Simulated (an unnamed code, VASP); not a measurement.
# CoSi2 in two plane-wave programs, part 2 of 2

Wanted: the spread between two codes on one cell, functional and k mesh. Of the first pair: The structure shown is the start of the unnamed-code relaxation below; VASP solves that cell, so the two are compared at the walk's first step.

VASP 6.6.1 and the unnamed code.

So far. Step 4 (Side by side): The forces differ by 0.3 meV/Å r.m.s., which is 0.7 % of the r.m.s. force of 0.047 eV/Å (both taken over all components). Step 5 (unnamed code: relaxation, PBEsol): This is the run of step 2 again, met here at its other cell.

### 6. VASP: single point, PBEsol, cell relaxed in part, pair 2

Level of this step: PBEsol, no spin polarisation; plane waves and PAW (Si, Co) (VASP).

The same cell, functional, mesh and smearing now go to VASP, with its own data sets.

The input, INCAR:

```
SYSTEM = CoSi2
PREC = Accurate
ENCUT = 600
EDIFF = 1E-06
NELM = 120
ISMEAR = 1
SIGMA = 0.2
LREAL = .FALSE.
ALGO = Normal
GGA = PS
NBANDS = 14
LASPH = .TRUE.
LORBIT = 11
LWAVE = .FALSE.
LCHARG = .FALSE.
ISIF = 2
GGA_COMPAT = .FALSE.
KPAR = 2
```

The input, POSCAR:

```
CoSi2
1.0
   -0.0144938771      2.6442061498      2.6717842266
    2.6442061498     -0.0144938771      2.6717842266
    2.6297122727      2.6297122727      0.0000000000
Si Co
2 1
Direct
    0.2517040361      0.2517040361      0.2482959639
    0.7482959639      0.7482959639      0.7517040361
    0.0000000000      0.0000000000      0.0000000000
```

The input, KPOINTS:

```
Automatic mesh
0
Gamma
16 16 16
0 0 0
```

The projector-augmented-wave data sets are Si and Co (PBE family, release 64).

Started as:

```bash
$ mpirun -np 2 vasp_std
```

Numbers of over 12 decimals in the logs are rounded to 6 here.

The program printed:

```text
[banner, memory and clock lines left out]
running    2 mpi-ranks, on    1 nodes
[...]
[... a notice as in an earlier step ...]

 LDA part: xc-table for (Slater+PW92), standard interpolation
 POSCAR, INCAR and KPOINTS ok, starting setup
[...]
entering main loop
       N       E                     dE             d eps       ncg     rms          rms(c)
DAV:   1     0.701267962655E+02    0.70127E+02   -0.76689E+03 17388   0.131E+03
DAV:   2    -0.184198559638E+02   -0.88547E+02   -0.80732E+02 18108   0.242E+02
DAV:   3    -0.225276001626E+02   -0.41077E+01   -0.39739E+01 22742   0.583E+01
DAV:   4    -0.226096676495E+02   -0.82067E-01   -0.81937E-01 20658   0.766E+00
[...]
DAV:  12    -0.209789876562E+02   -0.10761E-04   -0.37961E-05 20456   0.511E-02    0.206E-02
DAV:  13    -0.209789859447E+02    0.17115E-05   -0.34621E-06 22520   0.256E-02    0.573E-03
DAV:  14    -0.209789859177E+02    0.27012E-07   -0.70455E-07 12336   0.138E-02
   1 F= -.20978986E+02 E0= -.20979231E+02  d E =0.734776E-03
```

Hardware: 2 MPI ranks of Intel Xeon Platinum 8259CL at 2.50GHz (Skylake/Cascade Lake), shared host.

From OUTCAR (step 6):

```text
  Total        0.2221824      0.2221824     -0.0098848      0.2308610      0.0000000      0.0000000
  in kB        9.5282110      9.5282110     -0.4239054      9.9003885      0.0000000      0.0000000
  external PRESSURE =       6.2108388 kB  Pullay stress =       0.0000000 kB

 POSITION                                       TOTAL-FORCE (eV/Angst)
 -----------------------------------------------------------------------------------
      1.31486      1.31486      1.34500        -0.000000     -0.000000      0.000147
      3.94457      3.94457      3.99857         0.000000      0.000000     -0.000147
      0.00000      0.00000      0.00000        -0.000000     -0.000000      0.000000
 -----------------------------------------------------------------------------------
    total drift:                                0.000000      0.000000     -0.000000

  FREE ENERGIE OF THE ION-ELECTRON SYSTEM (eV)
  ---------------------------------------------------
  free  energy   TOTEN  =       -20.9789859177 eV

  energy  without entropy=      -20.9797206941  energy(sigma->0) =      -20.97923084

[... 1 part as in an earlier step ...]

[... 2 further parts left out ...]
[key lines of the parts left out:]
E-fermi :  10.3561
```

The run ends at a pressure of 0.62 GPa, with forces up to 1.5e-4 eV/Å.

### 7. Comparison

What differs besides the data sets and the points named for the pairs above, as far as they apply: the data sets hold 25 valence electrons in the unnamed code (on its PAW soft_1 files) and 17 in VASP; the cutoff is 420 eV in the unnamed code and 600 eV in VASP; the unnamed code's pressure holds a Pulay correction, VASP's none. Total energies have different zeros and are not compared.

Both answers:

| quantity | unnamed code | VASP | difference |
| --- | --- | --- | --- |
| pressure (GPa) | 0.66 | 0.62 | +0.04 |

### 8. The unnamed code: relaxation, PBEsol

This run makes the geometry at which the two programs are then compared. The cell compared in this pair holds 38.15 Å³, against 37.36 Å³ for the pair before.

The structure compared here is the end of the unnamed-code relaxation.

The input, input.yaml:

```yaml
crystal:
  lattice:
    - [0.0554573902, 2.7070686336, 2.6162019315]
    - [2.7070686336, 0.0554573902, 2.6162019315]
    - [2.7625260238, 2.7625260238, 0.0]
  atoms:
    - { symbol: Si, position: [0.2460950206, 0.2460950206, 0.2539049794] }
    - { symbol: Si, position: [0.7539049794, 0.7539049794, 0.7460950206] }
    - { symbol: Co, position: [0.0, 0.0, 0.0] }
  conventional_axes: [[0, 0, 1], [1, -1, 0], [1, 1, -1]]
kpoints:
  mp_grid: { grid: [16, 16, 16] }
hamiltonian:
  xc: pbesol
  pseudopotentials: { kind: paw, paw: { folder: soft_1 }, xc_functional: pbe }
scf:
  occupations: { method: methfessel_paxton, width: 0.2 }
output:
  forces: true
  stress: true
  eigenvalues: true
relax:
  adjacent_minimum: "off"
  f_tol: 0.001
  max_steps: 60
  cell: { stress_tol: 0.01, fix: [a, angles] }
```

Started as:

```bash
$ dft run input.yaml --threads 4 --pin off --max-ram 10240MiB --backend cpu --events-out ev --progress --plain --runs-dir out
```

The program printed:

```text
[...]
Crystal: 3 atoms, lattice volume = 38.328 Å³
Basis set: ecut = 420 eV, 753 PW (Γ), exchange–correlation on 54×54×54 points (8 copies of the dense FFT grid, shifted against one another)
Bands: 17, of which v1, the nominal top of the filled ones, is band 13 counted from 1 (12 counted from 0)
Symmetry: 8 space group operations
[...]
k-points: 621 of 4096
[...]
--- Relaxed structure (5 steps of the walk, 5 accepted, 1 SCFs on fresh bases) ---
[...]
cell:  # Å, volume = 38.1476 Å³
    - [0.055928, 2.706598, 2.604805]
    - [2.706598, 0.055928, 2.604805]
    - [2.7625260238, 2.7625260238, 0.0]
  atoms:
    - { symbol: Si, position: [0.245139, 0.245139, 0.254861] }
    - { symbol: Si, position: [0.754861, 0.754861, 0.745139] }
    - { symbol: Co, position: [0, 0, 0] }
[key lines of the parts left out:]
SCF converged after 6 iterations
Free energy (F): -6337.680444 eV
Fermi energy:    12.863030 eV
P = ⅓ Tr σ = -3.0596 GPa (-30.596 kbar)
```

It took 75 s on 4 threads of Intel Xeon at 2.50GHz (Skylake/Cascade Lake), shared host; peak memory 0.7 GiB.

### 9. VASP: single point, PBEsol, cell relaxed in part, pair 3

The same cell, functional, mesh and smearing now go to VASP, with its own data sets.

INCAR is that of step 6.

The input, POSCAR:

```
CoSi2
1.0
    0.0559275795      2.7065984443      2.6048047369
    2.7065984443      0.0559275795      2.6048047369
    2.7625260238      2.7625260238      0.0000000000
Si Co
2 1
Direct
    0.2451394168      0.2451394168      0.2548605832
    0.7548605832      0.7548605832      0.7451394168
    0.0000000000      0.0000000000      0.0000000000
```

KPOINTS is that of step 6.

Started as:

```bash
$ mpirun -np 2 vasp_std
```

The program printed:

```text
[... set-up lines as in an earlier step ...]
 entering main loop
       N       E                     dE             d eps       ncg     rms          rms(c)
DAV:   1     0.692479142128E+02    0.69248E+02   -0.76169E+03 17420   0.130E+03
DAV:   2    -0.184506868840E+02   -0.87699E+02   -0.79851E+02 18114   0.240E+02
DAV:   3    -0.225017424092E+02   -0.40511E+01   -0.39317E+01 22760   0.577E+01
DAV:   4    -0.225829569985E+02   -0.81215E-01   -0.81091E-01 20512   0.764E+00
[...]
DAV:  12    -0.209403158579E+02   -0.12814E-04   -0.46870E-05 20708   0.570E-02    0.202E-02
DAV:  13    -0.209403134413E+02    0.24166E-05   -0.43267E-06 22944   0.295E-02    0.640E-03
DAV:  14    -0.209403133726E+02    0.68625E-07   -0.94553E-07 12150   0.162E-02
   1 F= -.20940313E+02 E0= -.20940759E+02  d E =0.133614E-02
```

OUTCAR, selected parts (step 9):

```text
  Total       -1.1063382     -1.1063382     -0.0102666     -1.0902110      0.0000000      0.0000000
  in kB      -46.4655544    -46.4655544     -0.4311925    -45.7882235      0.0000000      0.0000000
  external PRESSURE =     -31.1207671 kB  Pullay stress =       0.0000000 kB

 POSITION                                       TOTAL-FORCE (eV/Angst)
 -----------------------------------------------------------------------------------
      1.38126      1.38126      1.27708        -0.000000     -0.000000     -0.000917
      4.14379      4.14379      3.93253         0.000000      0.000000      0.000917
      0.00000      0.00000      0.00000         0.000000      0.000000      0.000000
 -----------------------------------------------------------------------------------
    total drift:                               -0.000000      0.000000      0.000000

  FREE ENERGIE OF THE ION-ELECTRON SYSTEM (eV)
  ---------------------------------------------------
  free  energy   TOTEN  =       -20.9403133726 eV

  energy  without entropy=      -20.9416495094  energy(sigma->0) =      -20.94075875

[... 1 part as in an earlier step ...]

[... 2 further parts left out ...]
[key lines of the parts left out:]
E-fermi :  10.0721
```

The run ends at a pressure of -3.11 GPa, with forces up to 9.2e-4 eV/Å.

### 10. Comparison

What differs besides the data sets and the points named for the pairs above, as far as they apply: the data sets hold 25 valence electrons in the unnamed code (on its PAW soft_1 files) and 17 in VASP. Total energies have different zeros and are not compared.

Both answers:

```csv
quantity,unnamed code,VASP,difference
pressure (GPa),-3.06,-3.11,+0.05
```

### 11. Results

| Item | Value |
| --- | --- |
| r.m.s. force difference (single point, PBEsol, start cell, pair 1) | 0.32 meV/Å |
| difference in pressure (single point, PBEsol, cell relaxed in part, pair 2) | 0.039 GPa |
| difference in pressure (single point, PBEsol, cell relaxed in part, pair 3) | 0.053 GPa |

The difference in pressure is 0.053 GPa (single point, PBEsol, cell relaxed in part, pair 3), within the 1 GPa picked in this series as the mark of a large difference. The data sets hold unlike numbers of valence electrons (25 in the unnamed code and 17 in VASP), so part of the differences may come from the potentials. 1 further pair of this series is not shown here. Such differences can come from data sets, numerical settings and the points named under the comparisons, not from the functional's error against experiment.

[Lines on the potential files, build, host, timing and source positions are cut from VASP's logs without a mark.]

[Logs are printed without paths, hosts, clocks, repeated set-up lines and the standing remarks that a program may print on its own settings, such as how far it seeks lower states.]

[Hosts, paths, dates, database ids (printed as entryN), source tags and the programs' standing remarks are cut or masked in the printed files.]

[VASP runs that did not converge can be left out without a line of their own.]
